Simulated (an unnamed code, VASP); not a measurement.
# Sn: VASP beside the unnamed code, part 3 of 3

Wanted: the spread between two codes on one cell, functional and k mesh. The cell is taken from a series of runs on this material, whose earlier steps may have relaxed, scaled, displaced or heated it; both programs get it as it stands.

VASP 6.6.1 and the unnamed code.

So far: Set-up; the unnamed code: zone-centre phonons, LDA; VASP: zone-centre phonons, LDA.

### 3. VASP: zone-centre phonons, LDA (continued)

Level of this step: LDA; plane waves and PAW (Sn_d) (VASP).

Numbers of over 12 decimals in the logs are rounded to 6 here.

Parts of OUTCAR (step 3):

```text
ion  position               nearest neighbor table
   1  0.497  0.497  0.497-   2 2.81   2 2.85   2 2.85   2 2.85
   2  0.753  0.753  0.753-   1 2.81   1 2.85   1 2.85   1 2.85

  LATTYP: Found a trigonal (rhomboedric) cell.
 ALAT       =     4.5709676145
 COS(alpha) =     0.4682691566

 Subroutine GETGRP returns: Found 12 space group operations
 (whereof  6 operations were pure point group operations)

The static configuration has the point symmetry C_3v.
 The point group associated with its full space group is D_3d.

   k-points           NKPTS =   1728   k-points in BZ     NKDIM =   1728   number of bands    NBANDS=     20

   dimension x,y,z NGX =    36 NGY =   36 NGZ =   36
   dimension x,y,z NGXF=    72 NGYF=   72 NGZF=   72

   ENCUT  =  500.0 eV  36.75 Ry    6.06 a.u.   8.33  8.33  8.33*2*pi/ulx,y,z

   NELECT =      28.0000    total number of electrons

 k-points in reciprocal lattice and weights: Points of the shifted mesh
   0.04166667  0.04166667  0.04166667       0.001
   0.04166667  0.04166667  0.12500000       0.001
   0.04166667  0.04166667  0.20833333       0.001
   0.04166667  0.04166667  0.29166667       0.001
   0.04166667  0.04166667  0.37500000       0.001
   0.04166667  0.04166667  0.45833333       0.001
   0.04166667  0.04166667  0.54166667       0.001
   0.04166667  0.04166667  0.62500000       0.001
   0.04166667  0.04166667  0.70833333       0.001
[...]
0.95833333  0.95833333  0.87500000       0.001
   0.95833333  0.95833333  0.95833333       0.001

 average (electrostatic) potential at core
       1-101.7159       2-101.7159

  Total       -0.7509579     -0.7509579     -0.7509579      0.3774886      0.3774886      0.3774886
  in kB      -17.0253802    -17.0253802    -17.0253802      8.5582518      8.5582518      8.5582518
  external PRESSURE =     -17.0253802 kB  Pullay stress =       0.0000000 kB

  energy-cutoff  :      500.00
  volume of cell :       70.67
      direct lattice vectors                 reciprocal lattice vectors
    -0.101783163  3.231360791  3.231360791    -0.147608194  0.152408851  0.152408851
     3.231360791 -0.101783163  3.231360791     0.152408851 -0.147608194  0.152408851
     3.231360791  3.231360791 -0.101783163     0.152408851  0.152408851 -0.147608194

 POSITION                                       TOTAL-FORCE (eV/Angst)
 -----------------------------------------------------------------------------------
      3.16323      3.16323      3.16323        -0.000509     -0.000509     -0.000509
      4.78794      4.78794      4.78794         0.000509      0.000509      0.000509
 -----------------------------------------------------------------------------------
    total drift:                                0.000000      0.000000     -0.000000

 Eigenvectors and eigenvalues of the dynamical matrix
 ----------------------------------------------------

   1 f  =    5.613424 THz    35.270181 2PiTHz  187.243657 cm-1    23.215244 meV
             X         Y         Z           dx          dy          dz
      3.163234  3.163234  3.163234     0.408248    0.408248    0.408248
      4.787939  4.787939  4.787939    -0.408248   -0.408248   -0.408248

   2 f  =    5.405605 THz    33.964420 2PiTHz  180.311584 cm-1    22.355777 meV
             X         Y         Z           dx          dy          dz
      3.163234  3.163234  3.163234     0.500000   -0.500000   -0.000000
      4.787939  4.787939  4.787939    -0.500000    0.500000    0.000000

   3 f  =    5.405605 THz    33.964420 2PiTHz  180.311584 cm-1    22.355777 meV
             X         Y         Z           dx          dy          dz
      3.163234  3.163234  3.163234     0.288675    0.288675   -0.577350
      4.787939  4.787939  4.787939    -0.288675   -0.288675    0.577350

   4 f  =    0.000000 THz     0.000000 2PiTHz    0.000003 cm-1     0.000000 meV
             X         Y         Z           dx          dy          dz
      3.163234  3.163234  3.163234     0.705969    0.039393    0.007488
      4.787939  4.787939  4.787939     0.705969    0.039393    0.007488

   5 f  =    0.000000 THz     0.000000 2PiTHz    0.000002 cm-1     0.000000 meV
             X         Y         Z           dx          dy          dz
      3.163234  3.163234  3.163234     0.007817   -0.264704    0.655645
      4.787939  4.787939  4.787939     0.007817   -0.264704    0.655645

   6 f/i=    0.000000 THz     0.000000 2PiTHz    0.000003 cm-1     0.000000 meV
             X         Y         Z           dx          dy          dz
      3.163234  3.163234  3.163234    -0.039329    0.654508    0.264713
      4.787939  4.787939  4.787939    -0.039329    0.654508    0.264713

 ELASTIC MODULI CONTR FROM IONIC RELAXATION (kBar)
 Direction    XX          YY          ZZ          XY          YZ          ZX
 --------------------------------------------------------------------------------
 XX          -2.2134     -1.7516     -1.7516     -9.8616    -16.9963     -7.6934
 YY          -1.7516     -2.2134     -1.7516     -7.6934     -9.8616    -16.9963
 ZZ          -1.7516     -1.7516     -2.2134    -16.9963     -7.6934     -9.8616
 XY          -9.8616     -7.6934    -16.9963   -172.2138    -18.3083    -18.3083
 YZ         -16.9963     -9.8616     -7.6934    -18.3083   -172.2138    -18.3083
 ZX          -7.6934    -16.9963     -9.8616    -18.3083    -18.3083   -172.2138
 --------------------------------------------------------------------------------
```

### 4. Comparison

Known differences besides the potentials themselves: the cutoff is 420 eV in the unnamed code and 500 eV in VASP; VASP's log shows a relativistic correction to its local exchange, the unnamed code's none. Total energies have different zeros and are not compared.

Both answers:

```
                  quantity  unnamed  VASP  difference
optical mode 1 to 2 (cm⁻¹)   179.4  180.3     -0.49 %
     optical mode 3 (cm⁻¹)   186.8  187.2     -0.26 %
```

Modes are paired by rising frequency, not by their patterns, so a pair may set unlike modes beside each other; they are those without the splitting of longitudinal modes.

### 5. Outcome

| Property | Result |
| --- | --- |
| r.m.s. difference of the optical zone-centre modes, each program's sorted by frequency (zone-centre phonons, LDA) | 0.78 cm⁻¹ |

**Reading.** The r.m.s. difference of the optical zone-centre modes, each program's sorted by frequency is 0.78 cm⁻¹ (zone-centre phonons, LDA). How closely two codes agree says nothing of how well the functional describes the real material.

Run times and hardware (DFPT phonons, LDA, Sn, 2 atoms, k-mesh 12×12×12), on shared hosts:

| program | cutoff | hardware | wall time |
| --- | --- | --- | --- |
| VASP | 500 eV | 2 MPI ranks of AMD EPYC 9R45 (Zen 5) | not given |
| unnamed code | 420 eV | 4 threads of Arm Neoverse V2 | 23 s |

[Lines on the potential files, build, host, timing and source positions are cut from VASP's logs without a mark.]

[Logs are printed without paths, hosts, clocks, repeated set-up lines and the standing remarks that a program may print on its own settings, such as how far it seeks lower states.]

[Hosts, paths, dates, database ids (printed as entryN), source tags and the programs' standing remarks are cut or masked in the printed files.]

[VASP runs that did not converge can be left out without a line of their own.]
